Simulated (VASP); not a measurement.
# Si30Sn (a cell with a defect) in VASP: further runs

Si30Sn (a cell with a defect) is run at these levels: PBE, LDA; tasks: single point.

All numbers are computed with VASP 6.6.1; they aren't measurements. Logs are shortened: lines on timing, memory, paths and dates and some standing lists are left out, and cuts for length are marked.

## 1. The cell of the first run

The cell holds a defect, 31 atoms: a = 9.474 Å, b = 9.474 Å, c = 9.474 Å, α = 109.47°, β = 109.47°, γ = 109.47°.

## 2. Single point, PBE

File INCAR:

```
SYSTEM = Si30Sn
  PREC = Accurate
  ENCUT = 400
  EDIFF = 1E-6
  ISMEAR = -1
  SIGMA = 0.01
  LREAL = Auto
  LASPH = .TRUE.
  NELM = 120
  ALGO = Normal
  ISIF = 2
  LWAVE = .FALSE.
  LCHARG = .FALSE.
  GGA = PE
  NBANDS = 88
  GGA_COMPAT = .FALSE.
```

File KPOINTS:

```
Automatic mesh
0
Gamma
  1 1 1
  0.25 0.25 0.25
```

File POSCAR:

```
Si30Sn
1.0
   -5.4697269700      5.4697269700      5.4697269700
    5.4697269700     -5.4697269700      5.4697269700
    5.4697269700      5.4697269700     -5.4697269700
Si Sn
30 1
Direct
   -0.0102371370     -0.0104168175      0.2403624717
   -0.0010962861      0.2501711441      0.0003517815
   -0.0037646800      0.5007068381      0.7474169171
    0.0068491056      0.7486332391      0.5000214399
    0.2507302619      0.0020893054      0.0043283721
    0.2493834655      0.2492205215      0.7596586893
    0.2496156525      0.7499485235      0.2492383249
    0.5004096591      0.0007272917      0.7507654034
    0.4742756841      0.2582849013      0.4999976876
    0.5080370225      0.5132775996      0.2617219045
    0.4985810363      0.7498523840     -0.0003039981
    0.7466112621      0.0092840427      0.5000159754
    0.7488481631      0.2532836746      0.2526032331
    0.7463994982      0.4977668235     -0.0043382980
    0.7461837839      0.7514466830      0.7381788443
   -0.0019666262      0.0004519172      0.4999956676
   -0.0074309298      0.2387118552      0.2420265536
   -0.0010500583      0.5000033930     -0.0007432085
    0.0002432513      0.7521647543      0.7487992319
    0.2442071025     -0.0039712810      0.2491901364
    0.2544114215      0.2557220014      0.0147804664
    0.2505416072      0.4967221267      0.7580576708
    0.2621725744      0.7467257749      0.5000132141
    0.4997054388      0.0007613708      0.0007485477
    0.4950001172      0.2468390911      0.7508119875
    0.5015573484      0.7556854951      0.2519691667
    0.7496292173      0.0037192181      0.7480647431
    0.7353440967      0.2605815587      0.5000088036
    0.7515053081      0.5033717079      0.2512148826
    0.7396556205      0.7409767886     -0.0147521751
    0.3138363515      0.4767231637      0.5000080711
```

Potentials or basis: VASP PAW PBE potentials, release 64 (Si, Sn_d).

The run is started by

```sh
cat potpaw_PBE.64/Si/POTCAR potpaw_PBE.64/Sn_d/POTCAR > POTCAR
mpirun -np 1 vasp_std > vasp.out
```

OUTCAR:

```text
SYSTEM = Si30Sn
   PREC = Accurate
   ENCUT = 400
   EDIFF = 1E-6
   ISMEAR = -1
   LREAL = Auto
   LASPH = .TRUE.
   NELM = 120
   ISIF = 2
   GGA = PE

 ion  position               nearest neighbor table
   1  0.990  0.990  0.240-  17 2.35  20 2.36  30 2.38  16 2.40
   2  0.999  0.250  0.000-  17 2.35  21 2.36  27 2.36  18 2.37
   3  0.996  0.501  0.747-  19 2.37  28 2.37  18 2.38  22 2.39
   4  0.007  0.749  0.500-  29 2.37  19 2.37  16 2.41  23 2.43
   5  0.251  0.002  0.004-  21 2.36  20 2.36  24 2.37  19 2.39
   6  0.249  0.249  0.760-  22 2.35  25 2.36  21 2.38  16 2.40
[... 22 lines left out ...]
  29  0.752  0.503  0.251-  13 2.37   4 2.37  10 2.37  14 2.39
  30  0.740  0.741  0.985-  14 2.36  11 2.36   1 2.38  15 2.40
  31  0.314  0.477  0.500-  17 2.67  22 2.67  23 2.76   9 2.95  15 3.39  10 3.39

  LATTYP: Found a body centered cubic cell.
 ALAT       =    10.9394539400

  Lattice vectors:

 A1 = (  -5.4697269700,   5.4697269700,   5.4697269700)
 A2 = (   5.4697269700,  -5.4697269700,   5.4697269700)
 A3 = (   5.4697269700,   5.4697269700,  -5.4697269700)

Analysis of symmetry for initial positions (statically):
=====================================================================
 Subroutine PRICEL returns:
 Original cell was already a primitive cell.

 Routine SETGRP: Setting up the symmetry group for a
 body centered cubic supercell.

 Subroutine GETGRP returns: Found  1 space group operations
 (whereof  1 operations were pure point group operations)
 out of a pool of 48 trial point group operations.

The static configuration has the point symmetry C_1 .

Analysis of symmetry for dynamics (positions and initial velocities):
=====================================================================
 Subroutine PRICEL returns:
 Original cell was already a primitive cell.

 Routine SETGRP: Setting up the symmetry group for a
 body centered cubic supercell.

 Subroutine GETGRP returns: Found  1 space group operations
 (whereof  1 operations were pure point group operations)
 out of a pool of 48 trial point group operations.

The dynamic configuration has the point symmetry C_1 .

 Subroutine INISYM returns: Found  1 space group operations
 (whereof  1 operations are pure point group operations),
 and found     1 'primitive' translations

----------------------------------------------------------------------------------------

                                     Primitive cell

  volume of cell :     654.5713

  direct lattice vectors                    reciprocal lattice vectors
    -5.469726970  5.469726970  5.469726970     0.000000000  0.091412241  0.091412241
     5.469726970 -5.469726970  5.469726970     0.091412241  0.000000000  0.091412241
     5.469726970  5.469726970 -5.469726970     0.091412241  0.091412241  0.000000000

  length of vectors
     9.473845016  9.473845016  9.473845016     0.129276431  0.129276431  0.129276431

  position of ions in fractional coordinates (direct lattice)
     0.989762863  0.989583182  0.240362472
     0.998903714  0.250171144  0.000351782
     0.996235320  0.500706838  0.747416917
     0.006849106  0.748633239  0.500021440
     0.250730262  0.002089305  0.004328372
     0.249383466  0.249220521  0.759658689
[... 23 lines left out ...]
     0.739655621  0.740976789  0.985247825
     0.313836352  0.476723164  0.500008071

  ion indices of the primitive-cell ions
   primitive index   ion index
                 1           1
                 2           2
                 3           3
                 4           4
                 5           5
                 6           6
[... 23 lines left out ...]
                30          30
                31          31

----------------------------------------------------------------------------------------

 KPOINTS: Automatic mesh

Automatic generation of k-mesh.
 Grid dimensions read from file:
 generate k-points for:    1    1    1

 Generating k-lattice:

  Cartesian coordinates                     Fractional coordinates (reciprocal lattice)
     0.000000000  0.091412241  0.091412241     1.000000000  0.000000000  0.000000000
     0.091412241  0.000000000  0.091412241     0.000000000  1.000000000  0.000000000
     0.091412241  0.091412241  0.000000000     0.000000000  0.000000000  1.000000000

  Length of vectors
     0.129276431  0.129276431  0.129276431

  Shift w.r.t. Gamma in fractional coordinates (k-lattice)
     0.250000000  0.250000000  0.250000000

 Subroutine IBZKPT returns following result:
 ===========================================

 Found      1 irreducible k-points:

 Following reciprocal coordinates:
            Coordinates               Weight
  0.250000  0.250000  0.250000      2.000000
   k-points           NKPTS =      1   k-points in BZ     NKDIM =      1   number of bands    NBANDS=     88
   number of dos      NEDOS =    301   number of ions     NIONS =     31
   total plane-waves  NPLWV = 262144
   dimension x,y,z NGX =    64 NGY =   64 NGZ =   64
   dimension x,y,z NGXF=   128 NGYF=  128 NGZF=  128
   ions per type =              30   1
   NGX,Y,Z   is equivalent  to a cutoff of  11.23, 11.23, 11.23 a.u.
   NGXF,Y,Z  is equivalent  to a cutoff of  22.46, 22.46, 22.46 a.u.
 SYSTEM =  Si30Sn
   PREC   = accura    normal or accurate (medium, high low for compatibility)
   ISTART =      0    job   : 0-new  1-cont  2-samecut
   ICHARG =      2    charge: 1-file 2-atom 10-const
   ISPIN  =      1    spin polarized calculation?
   LNONCOLLINEAR =      F non collinear calculations
   LSORBIT =      F    spin-orbit coupling
   LASPH  =      T    aspherical Exc in radial PAW
   ENCUT  =  400.0 eV  29.40 Ry    5.42 a.u.  15.45 15.45 15.45*2*pi/ulx,y,z
   NELM   =    120;   NELMIN=  2; NELMDL= -5     # of ELM steps
   EDIFF  = 0.1E-05   stopping-criterion for ELM
   LREAL  =      T    real-space projection
   EDIFFG = 0.1E-04   stopping-criterion for IOM
   NSW    =      0    number of steps for IOM
   IBRION =     -1    ionic relax: 0-MD 1-quasi-New 2-CG
   NFREE  =      0    steps in history (QN), initial steepest desc. (CG)
   ISIF   =      2    stress and relaxation
   ISYM   =      2    0-nonsym 1-usesym 2-fastsym
   POTIM  = 0.5000    time-step for ionic-motion
   TEBEG  =    0.0;   TEEND  =   0.0 temperature during run
   PSTRESS=    0.0 pullay stress
   NELECT =     134.0000    total number of electrons
   NUPDOWN=      -1.0000    fix difference up-down
   EMIN   =  10.00;   EMAX   =-10.00  energy-range for DOS
   EFERMI =   0.00;   METHOD = LEGACY
   ISMEAR =    -1;   SIGMA  =   0.01  broadening in eV -4-tet -1-fermi 0-gaus
   EFERMI_NEDOS =   21; number of points for ismear=-14 and -15
   IALGO  =     38    algorithm
   IMIX   =      4    mixing-type and parameters
     AMIX     =   0.40;   BMIX     =  1.00
     AMIX_MAG =   1.60;   BMIX_MAG =  1.00
  volume/ion in A,a.u.               =      21.12       142.49
  Fermi-wavevector in a.u.,A,eV,Ry     =   0.964845  1.823292 12.666010  0.930925
  Thomas-Fermi vector in A             =   2.094511
   LORBIT       =      0    0 simple, 1 ext, 2 COOP (PROOUT), +10 PAW based schemes
   GGA     = PE    functional components
   LHFCALC =     F    Hartree Fock is set to
   AEXX    =    0.0000 exact exchange contribution
   IVDW    =     0    specifies the selected vdW correction
   LEPSILON=     F    determine dielectric tensor
   LRPA    =     F    only Hartree local field effects (RPA)
 non-spin polarized calculation
  energy-cutoff  :      400.00
  volume of cell :      654.57
 maximum number of plane-waves:     11872
 NGX is ok and might be reduce to    64
   NGX = 31   NGY = 31   NGZ = 31

 number of electron     134.0000000 magnetization

 Free energy of the ion-electron system (eV)
  ---------------------------------------------------
  ext. energy  EPLUGINS =         0.00000000
  ---------------------------------------------------
  free energy    TOTEN  =      -161.06302924 eV

  energy without entropy =     -161.06298771  energy(sigma->0) =     -161.06300847

 E-fermi :   5.9117     XC(G=0):  -9.2790

 val. band max:        5.8197435292   @ k =   0.2500   0.2500   0.2500
 cond. band min:       6.0035802469   @ k =   0.2500   0.2500   0.2500
 fundamental gap:      0.1838367177
 Fermi energy:         5.9116618894

 k-point     1 :       0.2500    0.2500    0.2500
  band No.  band energies     occupation
      1     -15.6768      2.00000
      2     -15.6406      2.00000
      3     -15.6207      2.00000
      4     -15.6116      2.00000
      5     -15.6002      2.00000
      6      -5.5089      2.00000
[... 71 lines left out ...]
     78       7.2301      0.00000
     79       7.3383      0.00000
 [bands above 79 left out]

------------------------ aborting loop because EDIFF is reached ----------------------------------------

  FORCE on cell =-STRESS in cart. coord.  units (eV):
  Direction    XX          YY          ZZ          XY          YZ          ZX
  --------------------------------------------------------------------------------------
  -------------------------------------------------------------------------------------
  Total       -6.0750383     -6.0752567      5.4461780      3.7460311     -4.1293887      4.1386751
  in kB      -14.8697157    -14.8702504     13.3304704      9.1690643    -10.1073991     10.1301291
  external PRESSURE =      -5.4698319 kB  Pullay stress =       0.0000000 kB

 VOLUME and BASIS-vectors are now :
 -----------------------------------------------------------------------------
  energy-cutoff  :      400.00
  volume of cell :      654.57
      direct lattice vectors                 reciprocal lattice vectors
    -5.469726970  5.469726970  5.469726970     0.000000000  0.091412241  0.091412241
     5.469726970 -5.469726970  5.469726970     0.091412241  0.000000000  0.091412241
     5.469726970  5.469726970 -5.469726970     0.091412241  0.091412241  0.000000000

 POSITION                                       TOTAL-FORCE (eV/Angst)
 -----------------------------------------------------------------------------------
      1.31373      1.31570      9.51177         0.001634      0.004103      0.004541
     -4.09344      4.09729      6.83017         0.001014      0.002064      0.001286
      1.37776      6.79857      4.09970        -0.000212      0.000687      0.001219
      6.79234     -1.32238      1.39730        -0.002416      0.001877     -0.001524
     -1.33632      1.38367      1.35918         0.001378     -0.001190     -0.000357
      4.15423      4.15602     -1.42790        -0.004271     -0.002284      0.005601
[... 23 lines left out ...]
      5.39626      5.38181      2.70962        -0.000675      0.001637     -0.005500
      3.62585      1.84396      1.58924         0.004478     -0.001267     -0.000858
 -----------------------------------------------------------------------------------
    total drift:                                0.003306     -0.003083     -0.005706

  FREE ENERGIE OF THE ION-ELECTRON SYSTEM (eV)
  ---------------------------------------------------
  free  energy   TOTEN  =      -161.0630292361 eV

  energy  without entropy=     -161.0629877114  energy(sigma->0) =     -161.06300847
```

Wall time 3.8 min (1 thread of Intel Xeon 8259CL, shared host); peak memory 0.53 GiB.

Results:

```
Free energy   : -161.0630 eV
Pressure      : -0.5 GPa
Largest force : 0.012 eV/Å
```

Forces in eV/Å, atoms in the order of the input:
```
Si   0.002  0.004  0.005
Si   0.001  0.002  0.001
Si   0.000  0.001  0.001
Si  -0.002  0.002 -0.002
Si   0.001 -0.001  0.000
Si  -0.004 -0.002  0.006
Si  -0.001 -0.004  0.001
Si   0.004  0.001  0.001
Si   0.000  0.001 -0.012
Si   0.002  0.002  0.004
Si  -0.002 -0.002  0.001
Si   0.002 -0.002 -0.002
Si   0.000  0.000  0.001
Si   0.002 -0.001  0.000
Si   0.000 -0.001  0.006
Si   0.001  0.000 -0.002
Si   0.002 -0.001 -0.002
Si   0.001 -0.002  0.000
Si  -0.001  0.003  0.001
Si  -0.003  0.002  0.000
Si  -0.002  0.000 -0.006
Si  -0.003 -0.003  0.000
Si   0.004 -0.004 -0.001
Si   0.002 -0.001  0.000
Si  -0.002  0.003  0.000
Si  -0.001 -0.001  0.000
Si   0.002  0.001  0.000
Si  -0.005  0.004  0.003
Si  -0.003  0.000  0.001
Si  -0.001  0.002 -0.005
Sn   0.004 -0.001 -0.001
```

Levels at points of the mesh, in eV from the Fermi level:
```csv
k point,band 64,band 65,band 66,band 67,band 68,band 69,band 70,band 71
"(0.25, 0.25, 0.25)",-1.07,-0.96,-0.94,-0.09,0.09,0.43,1.03,1.10
```

Caveat: the k points lie up to 0.81 Å⁻¹ apart; spin-orbit coupling is left out, which moves the levels of the heavy elements.

## 3. Single point, PBE

File INCAR:

```
PREC     = Accurate       # precision mode
ENCUT    = 400            # plane-wave cutoff, eV
EDIFF    = 1E-6           # SCF threshold, eV
ISMEAR   = -1             # smearing method
SIGMA    = 0.01           # smearing width, eV
LREAL    = Auto         
LASPH    = True           # aspherical terms in the spheres
NELM     = 120            # most SCF steps
ALGO     = Normal         # electronic algorithm
ISIF     = 2              # what is computed and relaxed
LWAVE    = False          # write WAVECAR
LCHARG   = False          # write CHGCAR
GGA      = PE             # functional
NBANDS   = 88             # bands
GGA_COMPAT= False
```

KPOINTS is that of step 2.

File POSCAR:

```
Si30Sn
1.0
   -5.4697269700      5.4697269700      5.4697269700
    5.4697269700     -5.4697269700      5.4697269700
    5.4697269700      5.4697269700     -5.4697269700
Si Sn
30 1
Direct
   -0.0102371655     -0.0104168819      0.2403624545
   -0.0010963070      0.2501710794      0.0003517543
   -0.0037647217      0.5007068022      0.7474169227
    0.0068490622      0.7486331626      0.5000213932
    0.2507302481      0.0020893182      0.0043283696
    0.2493834715      0.2492204835      0.7596586672
    0.2496156586      0.7499485847      0.2492383089
    0.5004097124      0.0007273672      0.7507654445
    0.4742756840      0.2582849213      0.4999976260
    0.5080370584      0.5132776307      0.2617219302
    0.4985811019      0.7498524191     -0.0003039457
    0.7466112152      0.0092840100      0.5000159085
    0.7488481642      0.2532836662      0.2526031935
    0.7463995045      0.4977668017     -0.0043382421
    0.7461837716      0.7514466485      0.7381788016
   -0.0019666430      0.0004519421      0.4999957064
   -0.0074309925      0.2387118237      0.2420265229
   -0.0010500524      0.5000033850     -0.0007432729
    0.0002432480      0.7521647831      0.7487992586
    0.2442070705     -0.0039713134      0.2491901346
    0.2544114190      0.2557219963      0.0147805367
    0.2505415732      0.4967221426      0.7580576732
    0.2621725925      0.7467257548      0.5000131661
    0.4997053811      0.0007613726      0.0007485748
    0.4950001188      0.2468391032      0.7508120648
    0.5015573931      0.7556855256      0.2519691582
    0.7496291904      0.0037191984      0.7480647613
    0.7353441080      0.2605815624      0.5000087783
    0.7515053352      0.5033717433      0.2512149158
    0.7396555664      0.7409767475     -0.0147521989
    0.3138363230      0.4767231553      0.5000080470
```

Potentials or basis: VASP PAW PBE potentials, release 64 (Si, Sn_d).

The run is started by

```sh
cat potpaw_PBE.64/Si/POTCAR potpaw_PBE.64/Sn_d/POTCAR > POTCAR
mpirun -np 1 vasp_std > vasp.out
```

It took 3.6 min on 1 thread of Intel Xeon 8259CL, shared host; peak memory 0.53 GiB.

The run converged. Its results:

```
Free energy   : -161.0630 eV
Pressure      : -0.5 GPa
Largest force : 0.012 eV/Å
```

Forces in eV/Å, atoms in the order of the input:
```
Si   0.002  0.004  0.005
Si   0.001  0.002  0.001
Si   0.000  0.001  0.001
Si  -0.002  0.002 -0.002
Si   0.001 -0.001  0.000
Si  -0.004 -0.002  0.006
Si  -0.001 -0.004  0.001
Si   0.004  0.001  0.000
Si   0.000  0.001 -0.012
Si   0.002  0.002  0.004
Si  -0.002 -0.002  0.001
Si   0.002 -0.002 -0.002
Si   0.000  0.000  0.001
Si   0.002 -0.001  0.000
Si   0.000 -0.001  0.006
Si   0.001  0.000 -0.002
Si   0.002 -0.001 -0.002
Si   0.001 -0.002  0.000
Si  -0.001  0.003  0.001
Si  -0.003  0.002  0.000
Si  -0.002  0.000 -0.006
Si  -0.003 -0.003  0.000
Si   0.004 -0.004 -0.001
Si   0.002 -0.001  0.000
Si  -0.002  0.003  0.000
Si  -0.001 -0.001  0.000
Si   0.002  0.001  0.000
Si  -0.005  0.004  0.002
Si  -0.003  0.000  0.001
Si  -0.001  0.002 -0.005
Sn   0.004 -0.001 -0.001
```

Stress tensor (GPa, compression positive):
```
-1.49  0.92  1.01
 0.92 -1.49 -1.01
 1.01 -1.01  1.33
```

Levels at points of the mesh, in eV from the Fermi level:
```tsv
k point	band 65	band 66	band 67	band 68	band 69	band 70
(0.25, 0.25, 0.25)	-0.96	-0.94	-0.09	0.09	0.43	1.03
```

Caveat: the k points lie up to 0.81 Å⁻¹ apart; spin-orbit coupling is left out, which moves the levels of the heavy elements.

(Part 1 of 2 ends here.)
